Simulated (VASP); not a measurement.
A run of VASP 6.6.1:

File INCAR:

```
SYSTEM = InAg
PREC = Accurate ; ENCUT = 520
EDIFF = 1E-7 ; ISMEAR = -1
SIGMA = 0.05 ; LREAL = .False.
LASPH = .True. ; NELM = 80
ALGO = Normal ; ISIF = 2
LWAVE = .False. ; LCHARG = .True.
GGA = PE ; LELF = .True.
LVHAR = .True. ; NBANDS = 19
```

Contents of KPOINTS:

```
Automatic mesh
0
Gamma
  8 8 8
  0 0 0
```

The input POSCAR:

```
InAg
1.0
    3.4647886600      0.0000000000      0.0000000000
    0.0000000000      3.4647886600      0.0000000000
    0.0000000000      0.0000000000      3.4647886600
In Ag
1 1
Direct
    0.5000000000      0.5000000000      0.5000000000
    0.0000000000      0.0000000000      0.0000000000
```

Potentials or basis: VASP PAW PBE potentials, release 64 (In_d, Ag).

Command:

```bash
$ cat potpaw_PBE.64/In_d/POTCAR potpaw_PBE.64/Ag/POTCAR > POTCAR
$ mpirun -np 1 vasp_std > vasp.out
```

Hardware: 1 thread of Intel(R) Xeon(R) Platinum 8488C (Sapphire Rapids) (shared host).

Q: How long does it take, and how much memory?

A: Run time: 21 s on 1 thread of Intel(R) Xeon(R) Platinum 8488C (Sapphire Rapids), on a shared host, peak memory 0.17 GiB. Counts: scf iterations 13, k points 35.
